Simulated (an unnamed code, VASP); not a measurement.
**WS2 (Tungstenite) in two plane-wave programs**

Wanted: the spread between two codes on one cell, functional and k mesh. The cell is taken from a series of runs on this material, whose earlier steps may have relaxed, scaled, displaced or heated it; both programs get it as it stands.

Program: the unnamed code. Level of theory: plane waves, with VASP 6.6.1 beside it; HSE06. Results are calculated unless marked as measured.

**1. Set-up**

Symmetry: P6_3/mmc, No. 194, hexagonal system. Conventional cell: a = 3.169 Å, b = 3.169 Å, c = 12.323 Å, α = 90.00°, β = 90.00°, γ = 120.00°. Nearest to W lie 6 S at 2.41 Å. S has 3 W at 2.41 Å nearest. Farther neighbours and most contacts between anions are not listed.

**2. The unnamed code: single point, HSE06**

The unnamed code runs on its PAW soft_1 files.

With cell and atoms fixed, the geometry can't cause a difference; cores, projectors, grids and the points listed under the comparison can.

Input file input.yaml:

```yaml
crystal:
  lattice:
    - [3.168966, 0.0, 0.0]
    - [-1.584483, 2.7444050597, 0.0]
    - [0.0, 0.0, 12.323]
  atoms:
    - { symbol: W, position: [0.3333333333, 0.6666666667, 0.25] }
    - { symbol: W, position: [0.6666666667, 0.3333333333, 0.75] }
    - { symbol: S, position: [0.3333333333, 0.6666666667, 0.6224990731] }
    - { symbol: S, position: [0.6666666667, 0.3333333333, 0.1224990731] }
    - { symbol: S, position: [0.3333333333, 0.6666666667, 0.8775009269] }
    - { symbol: S, position: [0.6666666667, 0.3333333333, 0.3775009269] }
kpoints:
  mp_grid: { grid: [6, 6, 2] }
  band_path:
    path:
      - [0.0, 0.0, 0.0]
      - [0.5, 0.0, 0.0]
      - [0.33333333, 0.33333333, 0.0]
      - [0.0, 0.0, 0.5]
      - [0.5, 0.0, 0.5]
      - [0.33333333, 0.33333333, 0.5]
      - [0.1666666667, 0.1666666667, 0.0]
    npoints: 1
hamiltonian:
  xc: hse06
  pseudopotentials: { kind: paw, paw: { folder: soft_1 } }
scf:
  occupations: { method: fixed }
  n_extra_bands: 6
output:
  eigenvalues: true
```

The run is started by

```sh
$ dft run input.yaml --threads 4 --pin off --max-ram 138240MiB --backend cuda --events-out ev --progress --plain --runs-dir out --devices 1 --max-vram 26GiB
```

Numbers of over 12 decimals in the logs are rounded to 6 here.

The program printed:

```text
scf.n_extra_bands = 6 over 26 filled bands (N_el = 52.0): the run solves 32 bands
GPUs: using 1 of 1 available (devices: 1).
Engine: dft, x86_64-unknown-linux-gnu
Pseudopotentials: kind: paw
Pseudopotential: W, paw, valence charge 14, recommended cutoff 420 eV (normal), soft_1/W.paw
Pseudopotential: S, paw, valence charge 6, recommended cutoff 420 eV (normal), soft_1/S.paw
Functional definition: HSE06
  parameter a = 0.25
  parameter omega = 0.11/bohr
  exchange = pbe_x - a*pbe_x_sr(omega) + a*exact_x_sr(omega)
  correlation = pbe_c
davidson cushion auto → on  (no smearing: the cushion is to keep the highest requested band from converging to the state above it; pin scf.eigensolver.cushion to override)
device memory: the entry about to start is reckoned to put 1.1 GiB on a device that reports 31.2 GiB free (of which the cap on the GPU budget leaves the run 26.0 GiB)
GPU FFT provider: cuFFT
GPU libraries: cuBLAS 13.8.2, cuFFT 12.4.0, cuSOLVER 12.3.4
Crystal: 6 atoms, lattice volume = 107.172 Å³
Basis set: ecut = 420 eV, 2081 PW (Γ)
Bands: 32, of which v1, the nominal top of the filled ones, is band 26 counted from 1 (25 counted from 0)
Symmetry: 24 space group operations
Space group: P63/mmc (ITA 194), of the structure as read, at distance tolerance 4.8e-5 Å
k-points: 14 of 72
Non-local potential: W, projectors of the file, l = 0: 3, l = 1: 2, l = 2: 2, l = 3: 1
Non-local potential: S, projectors of the file, l = 0: 2, l = 1: 2, l = 2: 1
PAW form: soft (Blöchl's): semilocal exchange-correlation on the pseudo side does not see the compensation charge
PAW frozen core: W, regenerated for the run's functional, and the local potential with it (the file was generated under x = pbe(κ = 0.804, μ = 0.219515), c = pbe(β = 0.066725))
PAW frozen core: S, regenerated for the run's functional, and the local potential with it (the file was generated under x = pbe(κ = 0.804, μ = 0.219515), c = pbe(β = 0.066725))
PAW one-centre angular grid: W, 590 points (default); XC on 64 Gauss nodes
PAW one-centre angular grid: S, 110 points (default); XC on 64 Gauss nodes
Initial density: superposition of atomic densities (chi_scale 0.1, normalization cell, long waves kept (reshape's long-wave potential 0.03 eV rms))
Initial wavefunctions: pseudopotential atomic-orbital guess
GPU buffer pool allocated for 51840 grid points (all kernels)
GPU transforms: local potential and band sums: pruned to the plane-wave sphere, on 24×24×90
Functional: x = pbe(κ = 0.804, μ = 0.219515), c = pbe(β = 0.066725), warm-up for x = pbe(κ = 0.804, μ = 0.219515) + 0.25 (exact − pbe) at short range (hse, ω = 0.207870 Å⁻¹), c = pbe(β = 0.066725); HSE06 as pw.x's `hse` composes it (authors' and Libxc's form: `xc: wpbeh`)
SCF iter   1: F=—  HF=-24385.685160 eV  |F-HF|=—  |Δ(HF+E_count)|=         —  Δρ=4.24e-2  dr2=2.73e0  ethr=1.00e-1  ⟨swp⟩=3.9  Hψ=1367  notcnv=0
preconditioner: auto → none  [insulator: Δε(μ)=0.932 eV  Ē_g=8.612 eV  n_scr=26 (ndim 8)  ℏωp=21.5 eV  f_vac=0.001]
SCF iter   2: F=—  HF=-24385.125906 eV  |F-HF|=—  |Δ(HF+E_count)|=   5.59e-1  Δρ=2.21e-2  dr2=1.13e0  ethr=5.25e-3  ⟨swp⟩=3.7  Hψ=1287  notcnv=0  defer=2
SCF iter   3: F=—  HF=-24385.162183 eV  |F-HF|=—  |Δ(HF+E_count)|=   3.63e-2  Δρ=2.04e-2  dr2=1.36e0  ethr=2.16e-3  ⟨swp⟩=4.1  Hψ=1217  notcnv=0  defer=1
iter 4 solved again at ethr=5.11e-5 eV; its pass at ethr=2.16e-3 eV (dr2=2.66e-2 eV) is discarded
SCF iter   4: F=—  HF=-24384.950754 eV  |F-HF|=—  |Δ(HF+E_count)|=   2.11e-1  Δρ=7.34e-3  dr2=2.63e-2  ethr=5.11e-5  ⟨swp⟩=3.2  Hψ=2199  notcnv=0
SCF iter   5: F=—  HF=-24384.948881 eV  |F-HF|=—  |Δ(HF+E_count)|=   1.87e-3  Δρ=9.14e-4  dr2=3.48e-4  ethr=5.07e-5  ⟨swp⟩=2.0  Hψ=994  notcnv=0
SCF iter   6: F=-24384.948985 eV  HF=-24384.948990 eV  |F-HF|=4.32e-6  |Δ(HF+E_count)|=   1.08e-4  Δρ=1.64e-4  dr2=1.76e-5  ethr=6.70e-7  ⟨swp⟩=4.1  Hψ=1359  notcnv=0  defer=1
SCF 1 stopped early in 6 iterations: F = -24384.948985 eV  dr2 = 1.76e-5
  greatest PAW one-centre occupation: 0.999 electrons in one spin orbital (limit 2), on the W atom at site 1 (counted from 0), in its partial waves of l = 0
device memory: the entry about to start is reckoned to put 1.7 GiB (of the 1.8 GiB reckoned in all, the device holds 0.1 GiB already) on a device that reports 31.1 GiB free (of which the cap on the GPU budget leaves the run 25.9 GiB)
GPU FFT provider: cuFFT
GPU libraries: cuBLAS 13.8.2, cuFFT 12.4.0, cuSOLVER 12.3.4
Initial density: handed on by an earlier stage of this run
Initial wavefunctions: those handed on with the density
GPU buffer pool allocated for 51840 grid points (all kernels)
GPU transforms: local potential and band sums: pruned to the plane-wave sphere, on 24×24×90
Functional: x = pbe(κ = 0.804, μ = 0.219515) + 0.25 (exact − pbe) at short range (hse, ω = 0.207870 Å⁻¹), c = pbe(β = 0.066725); HSE06 as pw.x's `hse` composes it (authors' and Libxc's form: `xc: wpbeh`)
Exchange kernel: α = 0.2500, screened, ω = 0.2079 Å⁻¹, Wigner–Seitz truncation, v(0) = 1044.3482 eV·Å³, q-mesh 6×6×2, nearest image of the exchange supercell L = 19.01 Å, pair-density grid 15×15×54, without the augmentation charges, whose exchange is taken in its separable form by FFT convolution over the k-point mesh (sized by the pseudopotential files, 20×20×90 at the most), smooth part of the exact exchange by density-matrix convolution in up to 3.02 GiB of GPU memory as planned if the GPU has room (build and FFT work areas not counted)
Frozen-core exchange: fock
SCF iter   1: F=—  HF=-24388.915333 eV  |F-HF|=—  |Δ(HF+E_count)|=         —  Δρ=6.92e-3  dr2=8.76e-2  ethr=3.39e-7  ⟨swp⟩=7.1  Hψ=2563  notcnv=0
preconditioner: auto → none  [insulator: Δε(μ)=1.447 eV  Ē_g=9.873 eV  n_scr=26 (ndim 8)  ℏωp=21.5 eV  f_vac=0.014]
SCF iter   2: F=—  HF=-24388.892205 eV  |F-HF|=—  |Δ(HF+E_count)|=   2.31e-2  Δρ=1.32e-3  dr2=3.87e-3  ethr=3.39e-7  ⟨swp⟩=5.7  Hψ=2060  notcnv=0
SCF iter   3: F=—  HF=-24388.904776 eV  |F-HF|=—  |Δ(HF+E_count)|=   1.26e-2  Δρ=9.50e-4  dr2=1.15e-3  ethr=3.39e-7  ⟨swp⟩=4.2  Hψ=1770  notcnv=0
SCF iter   4: F=—  HF=-24388.904470 eV  |F-HF|=—  |Δ(HF+E_count)|=   3.06e-4  Δρ=1.33e-4  dr2=5.11e-5  ethr=3.39e-7  ⟨swp⟩=3.9  Hψ=1442  notcnv=0
SCF iter   5: F=—  HF=-24388.904923 eV  |F-HF|=—  |Δ(HF+E_count)|=   4.53e-4  Δρ=1.49e-4  dr2=2.91e-5  ethr=1.96e-8  ⟨swp⟩=4.1  Hψ=1741  notcnv=0
SCF iter   6: F=-24388.904915 eV  HF=-24388.904915 eV  |F-HF|=6.10e-7  |Δ(HF+E_count)|=   8.04e-6  Δρ=1.67e-5  dr2=1.34e-6  ethr=1.96e-8  ⟨swp⟩=3.1  Hψ=1235  notcnv=0
SCF 2 stopped early in 6 iterations: F = -24388.904915 eV  dr2 = 1.34e-6
  greatest PAW one-centre occupation: 1.000 electrons in one spin orbital (limit 2), on the W atom at site 1 (counted from 0), in its partial waves of l = 0
hybrid outer 1: dexx = +1.629e-2 eV, tail = 3.25e-5 eV
GPU FFT provider: cuFFT
GPU libraries: cuBLAS 13.8.2, cuFFT 12.4.0, cuSOLVER 12.3.4
GPU buffer pool allocated for 51840 grid points (all kernels)
GPU transforms: local potential and band sums: pruned to the plane-wave sphere, on 24×24×90
Exchange kernel: α = 0.2500, screened, ω = 0.2079 Å⁻¹, Wigner–Seitz truncation, v(0) = 1044.3482 eV·Å³, q-mesh 6×6×2, nearest image of the exchange supercell L = 19.01 Å, pair-density grid 15×15×54, without the augmentation charges, whose exchange is taken in its separable form by FFT convolution over the k-point mesh (sized by the pseudopotential files, 20×20×90 at the most), smooth part of the exact exchange by density-matrix convolution in up to 3.02 GiB of GPU memory as planned if the GPU has room (build and FFT work areas not counted)
Frozen-core exchange: fock
SCF iter   1: F=—  HF=-24388.905035 eV  |F-HF|=—  |Δ(HF+E_count)|=         —  Δρ=5.44e-5  dr2=1.77e-6  ethr=3.12e-7  ⟨swp⟩=3.0  Hψ=1035  notcnv=0
preconditioner: auto → none  [insulator: Δε(μ)=1.493 eV  Ē_g=9.816 eV  n_scr=26 (ndim 8)  ℏωp=21.5 eV  f_vac=0.015]
SCF iter   2: F=—  HF=-24388.905034 eV  |F-HF|=—  |Δ(HF+E_count)|=   4.23e-7  Δρ=2.60e-5  dr2=3.65e-7  ethr=2.36e-9  ⟨swp⟩=3.6  Hψ=1286  notcnv=0
SCF iter   3: F=-24388.905035 eV  HF=-24388.905035 eV  |F-HF|=2.68e-8  |Δ(HF+E_count)|=   9.60e-7  Δρ=6.22e-6  dr2=4.38e-8  ethr=3.98e-10  ⟨swp⟩=3.8  Hψ=1248  notcnv=0
SCF 3 converged in 3 iterations: F = -24388.905035 eV  dr2 = 4.38e-8
hybrid outer 2: dexx = +1.596e-6 eV, tail = 1.03e-7 eV, Δε = 1.74e-3 eV (about 9.99e-5 eV left of the loop's levels)
device memory: the entry about to start is reckoned to put 0.6 GiB on a device that reports 31.1 GiB free (of which the cap on the GPU budget leaves the run 26.0 GiB)
NSCF: frozen V_eff on 7 k-points
hybrid SCF converged: 2 outer / 9 inner (+6 warm-up), last move |dexx| = 1.60e-6 eV, tail = 1.03e-7 eV
Stability not checked: this state was not tested for a lower state beside it, because the functional holds exact exchange (a hybrid, or Hartree-Fock), whose exchange loop this test does not read (fock_operator; see scf.lower_state_search)
Free energy (F): -24388.905036 eV
Frozen-core exchange: fock
Harris-Foulkes:  -24388.905036 eV  (|F-HF|=2.68e-8)
Internal energy: -24388.905036 eV  (E = F + TS)
E sigma→0 (E₀):  -24388.905036 eV
Fermi energy:    11.255602 eV
--- Per-component energies (eV) ---
  E_band       = -469.266536
  E_kinetic    = 1263.519835
  E_local      = -3384.135377  (includes V_loc(G=0)·N_el)
  E_nonlocal   = 89.867044
  E_hartree    = 1400.643931
  E_xc         = -712.579501
  E_vxc        = -634.472852  (∫ρ·V_xc dr)
  E_exx        = -126.589339  (= α·E_x^exact, valence–valence)
  E_paw        = -19643.083112  (= ΣΔE_a)
  E_vpaw       = -352.160603  (= ΣTr[D̂ρ^β])
  E_aug_tail   = 0.000307  (compensation charges beyond the density's cutoff)
  E_ewald      = -3270.328751
  E_core_change = -6.220072  (= ΣΔE_core)
  E_smearing   = -0.000000  (= −TS)
  E_closure    = -0.000000  (closes the sum)
  Σ components = -24388.905036   (vs F -24388.905036, Δ=0.00e0)
--- Band table (eV; the first three rows and the last of 14) ---
  k-point 0: bands = [... 22 lower, 8.7714, 9.4552, 9.9599, 11.2556, 14.1994, 14.1994, 14.2037, 14.2037, ... 2 higher]
  k-point 1: bands = [... 22 lower, 8.7400, 8.7400, 10.8993, 10.8993, 14.1852, 14.1852, 14.1852, 14.1852, ... 2 higher]
  k-point 2: bands = [... 22 lower, 8.5765, 9.4870, 9.8764, 10.3200, 13.3857, 13.8172, 14.0591, 14.0807, ... 2 higher]
  k-point 13: bands = [... 22 lower, 7.6887, 7.6887, 10.5509, 10.5509, 12.9420, 12.9420, 14.5621, 14.5621, ... 2 higher]
```

It took 18 s on 1 × NVIDIA H100 80GB HBM3 (shared by up to 3 runs) with 4 threads of AMD EPYC 7R13 (Zen 3), shared host; peak memory 1.3 GiB.

The column dr2 measures how far the density is from self-consistency, as an energy; F and HF (Harris–Foulkes) agree once it is small.

(Continued in part 2 of 2.)

[Lines on the potential files, build, host, timing and source positions are cut from VASP's logs without a mark.]

[Logs are printed without paths, hosts, clocks, repeated set-up lines and the standing remarks that a program may print on its own settings, such as how far it seeks lower states.]

[Hosts, paths, dates, database ids (printed as entryN), source tags and the programs' standing remarks are cut or masked in the printed files.]

[VASP runs that did not converge can be left out without a line of their own.]
